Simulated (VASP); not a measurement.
# La7Ge8 (a cell with a defect) in VASP: single point with PBEsol

Aim: the single point of La7Ge8 (a cell with a defect) with PBEsol.

Program: VASP 6.6.1. These are calculated values, not measurements. Logs are shortened: lines on timing, memory, paths and dates and some standing lists are left out, and cuts for length are marked.

## Step 1: The cell of the first run

The cell holds a defect, 15 atoms: a = 9.242 Å, b = 7.349 Å, c = 6.837 Å, α = 90.00°, β = 90.00°, γ = 71.68°.

## Step 2: Single point, PBEsol

The input, INCAR:

```
SYSTEM = La7Ge8
ALGO = Normal
EDIFF = 1E-7
ENCUT = 520
GGA = PS
ISIF = 2
ISMEAR = 1
LASPH = .True.
LCHARG = .False.
LREAL = Auto
LWAVE = .False.
NBANDS = 108
NELM = 60
PREC = Accurate
SIGMA = 0.15
```

The input, KPOINTS:

```
k-points
0
Gamma
  2 2 2
  0 0 0
```

The input, POSCAR:

```
La7Ge8
1.0
    9.2417360000      0.0000000000      0.0000000000
    2.3104340000     -6.9764050000      0.0000000000
    0.0000000000      0.0000000000     -6.8365330000
Ge La
8 7
Direct
    0.2069894925      0.1836182102      0.4417483248
    0.2989343704      0.7977650380      0.9479080990
    0.2990002133      0.7978206540      0.5538845494
    0.2069674202      0.1835082682      0.0600109734
    0.7014119862      0.1942711181      0.4460775659
    0.7936057587      0.8276995100      0.9388232310
    0.7935908572      0.8276297033      0.5628866269
    0.7013942131      0.1941876941      0.0557418504
    0.0180877432      0.9167337619      0.2508888643
    0.4724363447      0.1005681293      0.7508172637
    0.1037268369      0.5549991722      0.7509247743
    0.3897319030      0.4386421087      0.2509211906
    0.5298835459      0.8926795391      0.2508051961
    0.9795054826      0.0976928662      0.7508567574
    0.6152455100      0.5597573535      0.7510154635
```

Potentials or basis: VASP PAW PBE potentials, release 64 (Ge_d, La).

The run is started by

```console
> cat potpaw_PBE.64/Ge_d/POTCAR potpaw_PBE.64/La/POTCAR > POTCAR
> mpirun -np 1 vasp_std > vasp.out
```

OUTCAR:

```text
SYSTEM = La7Ge8
   EDIFF = 1E-7
   ENCUT = 520
   GGA = PS
   ISIF = 2
   ISMEAR = 1
   LASPH = .True.
   LREAL = Auto
   NELM = 60
   PREC = Accurate

 ion  position               nearest neighbor table
   1  0.207  0.184  0.442-   4 2.61   3 2.80  10 3.15  12 3.17  14 3.18   9 3.28
   2  0.299  0.798  0.948-   3 2.69   4 2.80  15 3.19  13 3.20  11 3.21   9 3.22  12 3.25
   3  0.299  0.798  0.554-   2 2.69   1 2.80  15 3.19  13 3.20  11 3.21   9 3.22  12 3.25
   4  0.207  0.184  0.060-   1 2.61   2 2.80  10 3.15  12 3.17  14 3.18   9 3.28
   5  0.701  0.194  0.446-   8 2.67   7 2.68  12 3.17  10 3.20  14 3.21   9 3.28  15 3.29
   6  0.794  0.828  0.939-   7 2.57   8 2.68  13 3.16   9 3.18  11 3.20  15 3.21  14 3.27  10 3.28

   7  0.794  0.828  0.563-   6 2.57   5 2.68  13 3.16   9 3.18  11 3.20  15 3.21  14 3.27  10 3.28

   8  0.701  0.194  0.056-   5 2.67   6 2.68  12 3.17  10 3.20  14 3.21   9 3.28  15 3.29
   9  0.018  0.917  0.251-   7 3.18   6 3.18   2 3.22   3 3.22   4 3.28   1 3.28   8 3.28   5 3.28
                            14 3.64  14 3.64
  10  0.472  0.101  0.751-   1 3.15   4 3.15   5 3.20   8 3.20   7 3.28   6 3.28
  11  0.104  0.555  0.751-   6 3.20   7 3.20   2 3.21   3 3.21
  12  0.390  0.439  0.251-   5 3.17   8 3.17   1 3.17   4 3.17   2 3.25   3 3.25
  13  0.530  0.893  0.251-   6 3.16   7 3.16   2 3.20   3 3.20
  14  0.980  0.098  0.751-   4 3.18   1 3.18   5 3.21   8 3.21   6 3.27   7 3.27   9 3.64   9 3.64

  15  0.615  0.560  0.751-   2 3.19   3 3.19   6 3.21   7 3.21   8 3.29   5 3.29

  LATTYP: Found a simple monoclinic cell.
 ALAT       =     7.3490361268
 B/A-ratio  =     0.9302625381
 C/A-ratio  =     1.2575439609
 COS(beta)  =    -0.3143859902

  Lattice vectors:

 A1 = (   2.3104340000,  -6.9764050000,   0.0000000000)
 A2 = (   0.0000000000,   0.0000000000,   6.8365330000)
 A3 = (  -9.2417360000,   0.0000000000,   0.0000000000)

Analysis of symmetry for initial positions (statically):
=====================================================================
 Subroutine PRICEL returns:
 Original cell was already a primitive cell.

 Routine SETGRP: Setting up the symmetry group for a
 simple monoclinic supercell.

 Subroutine GETGRP returns: Found  1 space group operations
 (whereof  1 operations were pure point group operations)
 out of a pool of  4 trial point group operations.

The static configuration has the point symmetry C_1 .

Analysis of symmetry for dynamics (positions and initial velocities):
=====================================================================
 Subroutine PRICEL returns:
 Original cell was already a primitive cell.

 Routine SETGRP: Setting up the symmetry group for a
 simple monoclinic supercell.

 Subroutine GETGRP returns: Found  1 space group operations
 (whereof  1 operations were pure point group operations)
 out of a pool of  4 trial point group operations.

The dynamic configuration has the point symmetry C_1 .

 Subroutine INISYM returns: Found  1 space group operations
 (whereof  1 operations are pure point group operations),
 and found     1 'primitive' translations

----------------------------------------------------------------------------------------

                                     Primitive cell

  volume of cell :     440.7793

  direct lattice vectors                    reciprocal lattice vectors
     9.241736000  0.000000000  0.000000000     0.108204779  0.035835076  0.000000000
     2.310434000 -6.976405000  0.000000000     0.000000000 -0.143340302  0.000000000
     0.000000000  0.000000000 -6.836533000     0.000000000  0.000000000 -0.146272972

  length of vectors
     9.241736000  7.349036127  6.836533000     0.113984327  0.143340302  0.146272972

  position of ions in fractional coordinates (direct lattice)
     0.206989492  0.183618210  0.441748325
     0.298934370  0.797765038  0.947908099
     0.299000213  0.797820654  0.553884549
     0.206967420  0.183508268  0.060010973
     0.701411986  0.194271118  0.446077566
     0.793605759  0.827699510  0.938823231
     0.793590857  0.827629703  0.562886627
     0.701394213  0.194187694  0.055741850
     0.018087743  0.916733762  0.250888864
     0.472436345  0.100568129  0.750817264
     0.103726837  0.554999172  0.750924774
     0.389731903  0.438642109  0.250921191
     0.529883546  0.892679539  0.250805196
     0.979505483  0.097692866  0.750856757
     0.615245510  0.559757353  0.751015464

  ion indices of the primitive-cell ions
[... 34 lines left out ...]

  Shift w.r.t. Gamma in fractional coordinates (k-lattice)
     0.000000000  0.000000000  0.000000000

 Subroutine IBZKPT returns following result:
 ===========================================

 Found      8 irreducible k-points:

 Following reciprocal coordinates:
            Coordinates               Weight
  0.000000  0.000000  0.000000      1.000000
  0.500000  0.000000  0.000000      1.000000
  0.000000  0.500000  0.000000      1.000000
  0.500000  0.500000  0.000000      1.000000
  0.000000  0.000000  0.500000      1.000000
  0.500000  0.000000  0.500000      1.000000
  0.000000  0.500000  0.500000      1.000000
  0.500000  0.500000  0.500000      1.000000
   k-points           NKPTS =      8   k-points in BZ     NKDIM =      8   number of bands    NBANDS=    108
   number of dos      NEDOS =    301   number of ions     NIONS =     15
   total plane-waves  NPLWV = 211680
   dimension x,y,z NGX =    70 NGY =   56 NGZ =   54
   dimension x,y,z NGXF=   140 NGYF=  112 NGZF=  108
   ions per type =               8   7
   NGX,Y,Z   is equivalent  to a cutoff of  12.59, 12.67, 13.13 a.u.
   NGXF,Y,Z  is equivalent  to a cutoff of  25.18, 25.34, 26.26 a.u.
 SYSTEM =  La7Ge8
   PREC   = accura    normal or accurate (medium, high low for compatibility)
   ISTART =      0    job   : 0-new  1-cont  2-samecut
   ICHARG =      2    charge: 1-file 2-atom 10-const
   ISPIN  =      1    spin polarized calculation?
   LNONCOLLINEAR =      F non collinear calculations
   LSORBIT =      F    spin-orbit coupling
   LASPH  =      T    aspherical Exc in radial PAW
   ENCUT  =  520.0 eV  38.22 Ry    6.18 a.u.  17.18 13.66 12.71*2*pi/ulx,y,z
   NELM   =     60;   NELMIN=  2; NELMDL= -5     # of ELM steps
   EDIFF  = 0.1E-06   stopping-criterion for ELM
   LREAL  =      T    real-space projection
   EDIFFG = 0.1E-05   stopping-criterion for IOM
   NSW    =      0    number of steps for IOM
   IBRION =     -1    ionic relax: 0-MD 1-quasi-New 2-CG
   NFREE  =      0    steps in history (QN), initial steepest desc. (CG)
   ISIF   =      2    stress and relaxation
   ISYM   =      2    0-nonsym 1-usesym 2-fastsym
   POTIM  = 0.5000    time-step for ionic-motion
   TEBEG  =    0.0;   TEEND  =   0.0 temperature during run
   PSTRESS=    0.0 pullay stress
   NELECT =     189.0000    total number of electrons
   NUPDOWN=      -1.0000    fix difference up-down
   EMIN   =  10.00;   EMAX   =-10.00  energy-range for DOS
   EFERMI =   0.00;   METHOD = LEGACY
   ISMEAR =     1;   SIGMA  =   0.15  broadening in eV -4-tet -1-fermi 0-gaus
   EFERMI_NEDOS =   21; number of points for ismear=-14 and -15
   IALGO  =     38    algorithm
   IMIX   =      4    mixing-type and parameters
     AMIX     =   0.40;   BMIX     =  1.00
     AMIX_MAG =   1.60;   BMIX_MAG =  1.00
  volume/ion in A,a.u.               =      29.39       198.30
  Fermi-wavevector in a.u.,A,eV,Ry     =   1.234492  2.332852 20.734887  1.523971
  Thomas-Fermi vector in A             =   2.369180
   LORBIT       =      0    0 simple, 1 ext, 2 COOP (PROOUT), +10 PAW based schemes
   GGA     = PS    functional components
   LHFCALC =     F    Hartree Fock is set to
   AEXX    =    0.0000 exact exchange contribution
   IVDW    =     0    specifies the selected vdW correction
   LEPSILON=     F    determine dielectric tensor
   LRPA    =     F    only Hartree local field effects (RPA)
 non-spin polarized calculation
 Methfessel and Paxton  Order N= 1 SIGMA  =   0.15
  energy-cutoff  :      520.00
  volume of cell :      440.78
 maximum number of plane-waves:     11910
 NGX is ok and might be reduce to    70
   NGX = 35   NGY = 27   NGZ = 25

 number of electron     188.9999989 magnetization

 Free energy of the ion-electron system (eV)
  ---------------------------------------------------
  ext. energy  EPLUGINS =         0.00000000
  ---------------------------------------------------
  free energy    TOTEN  =       -87.66298822 eV

  energy without entropy =      -87.67044529  energy(sigma->0) =      -87.66547391

 E-fermi :   6.4470     XC(G=0):  -9.8255

 val. band max:        6.4204792148   @ k =   0.5000   0.0000   0.5000
 cond. band min:       6.4658821279   @ k =   0.5000   0.5000   0.5000
 fundamental gap:      0.0454029130
 Fermi energy:         6.4469964672

 k-point     1 :       0.0000    0.0000    0.0000
  band No.  band energies     occupation
      1     -26.5899      2.00000
      2     -26.5115      2.00000
      3     -26.3602      2.00000
      4     -26.3331      2.00000
      5     -26.2789      2.00000
      6     -26.2101      2.00000
[... 861 lines left out ...]
    105       7.7103     -0.00000
    106       7.8145     -0.00000
 [bands above 106 left out]

------------------------ aborting loop because EDIFF is reached ----------------------------------------

  FORCE on cell =-STRESS in cart. coord.  units (eV):
  Direction    XX          YY          ZZ          XY          YZ          ZX
  --------------------------------------------------------------------------------------
  -------------------------------------------------------------------------------------
  Total      -11.5467421    -11.3538851     -9.0363773      0.1715734     -0.0024293      0.0010125
  in kB      -41.9709588    -41.2699478    -32.8460978      0.6236477     -0.0088303      0.0036804
  external PRESSURE =     -38.6956682 kB  Pullay stress =       0.0000000 kB

 VOLUME and BASIS-vectors are now :
 -----------------------------------------------------------------------------
  energy-cutoff  :      520.00
  volume of cell :      440.78
      direct lattice vectors                 reciprocal lattice vectors
     9.241736000  0.000000000  0.000000000     0.108204779  0.035835076  0.000000000
     2.310434000 -6.976405000  0.000000000     0.000000000 -0.143340302  0.000000000
     0.000000000  0.000000000 -6.836533000     0.000000000  0.000000000 -0.146272972

 POSITION                                       TOTAL-FORCE (eV/Angst)
 -----------------------------------------------------------------------------------
      2.33718     -1.28099     -3.02003        -0.008291     -0.003764     -0.005310
      4.60586     -5.56553     -6.48040         0.011899      0.008674     -0.023999
      4.60659     -5.56592     -3.78665         0.009278      0.010464      0.024265
      2.33672     -1.28023     -0.41027        -0.005872     -0.006840      0.006886
      6.93112     -1.35531     -3.04962        -0.007461      0.005612     -0.017732
      9.24664     -5.77437     -6.41830        -0.013778      0.002607      0.013565
      9.24634     -5.77388     -3.84819        -0.012678     -0.000262     -0.013926
      6.93076     -1.35473     -0.38108        -0.007619      0.001946      0.018860
      2.28521     -6.39551     -1.71521         0.004710      0.015814     -0.000692
      4.59849     -0.70160     -5.13299         0.001828     -0.008263     -0.002862
      2.24091     -3.87190     -5.13372         0.025892      0.010027      0.000683
      4.61525     -3.06015     -1.71543         0.004693      0.004555      0.001265
      6.95952     -6.22769     -1.71464        -0.003303     -0.004788     -0.002720
      9.27804     -0.68155     -5.13326         0.003433     -0.022715     -0.000300
      6.97922     -3.90509     -5.13434        -0.002731     -0.013066      0.002016
 -----------------------------------------------------------------------------------
    total drift:                               -0.000463      0.002191      0.000757

  FREE ENERGIE OF THE ION-ELECTRON SYSTEM (eV)
  ---------------------------------------------------
  free  energy   TOTEN  =       -87.6629882164 eV

  energy  without entropy=      -87.6704452931  energy(sigma->0) =      -87.66547391
```

It took 43 min on 1 thread of AMD EPYC 7R13, shared host; peak memory 0.58 GiB.

What came out:

- Free energy: -87.6630 eV
- Pressure: -3.9 GPa
- Largest force: 0.028 eV/Å
- Band gap on the k mesh: zero (an odd number of electrons rules out a gap without spin polarisation)

Forces on the atoms (eV/Å):
```
Ge  -0.008 -0.004 -0.005
Ge   0.012  0.009 -0.024
Ge   0.009  0.010  0.024
Ge  -0.006 -0.007  0.007
Ge  -0.007  0.006 -0.018
Ge  -0.014  0.003  0.014
Ge  -0.013  0.000 -0.014
Ge  -0.008  0.002  0.019
La   0.005  0.016 -0.001
La   0.002 -0.008 -0.003
La   0.026  0.010  0.001
La   0.005  0.005  0.001
La  -0.003 -0.005 -0.003
La   0.003 -0.023  0.000
La  -0.003 -0.013  0.002
```

Caveat: the k points lie up to 0.46 Å⁻¹ apart, too coarse for converged energies and pressures of a metal; the PAW data sets were made with another functional, which shifts forces and pressure a little; spin-orbit coupling is left out, which moves the levels of the heavy elements; an odd number of electrons without spin polarisation forces a metal; a magnetic or distorted state may lie lower.

The gap in the log of VASP goes by the Fermi energy; the results here count the filled bands.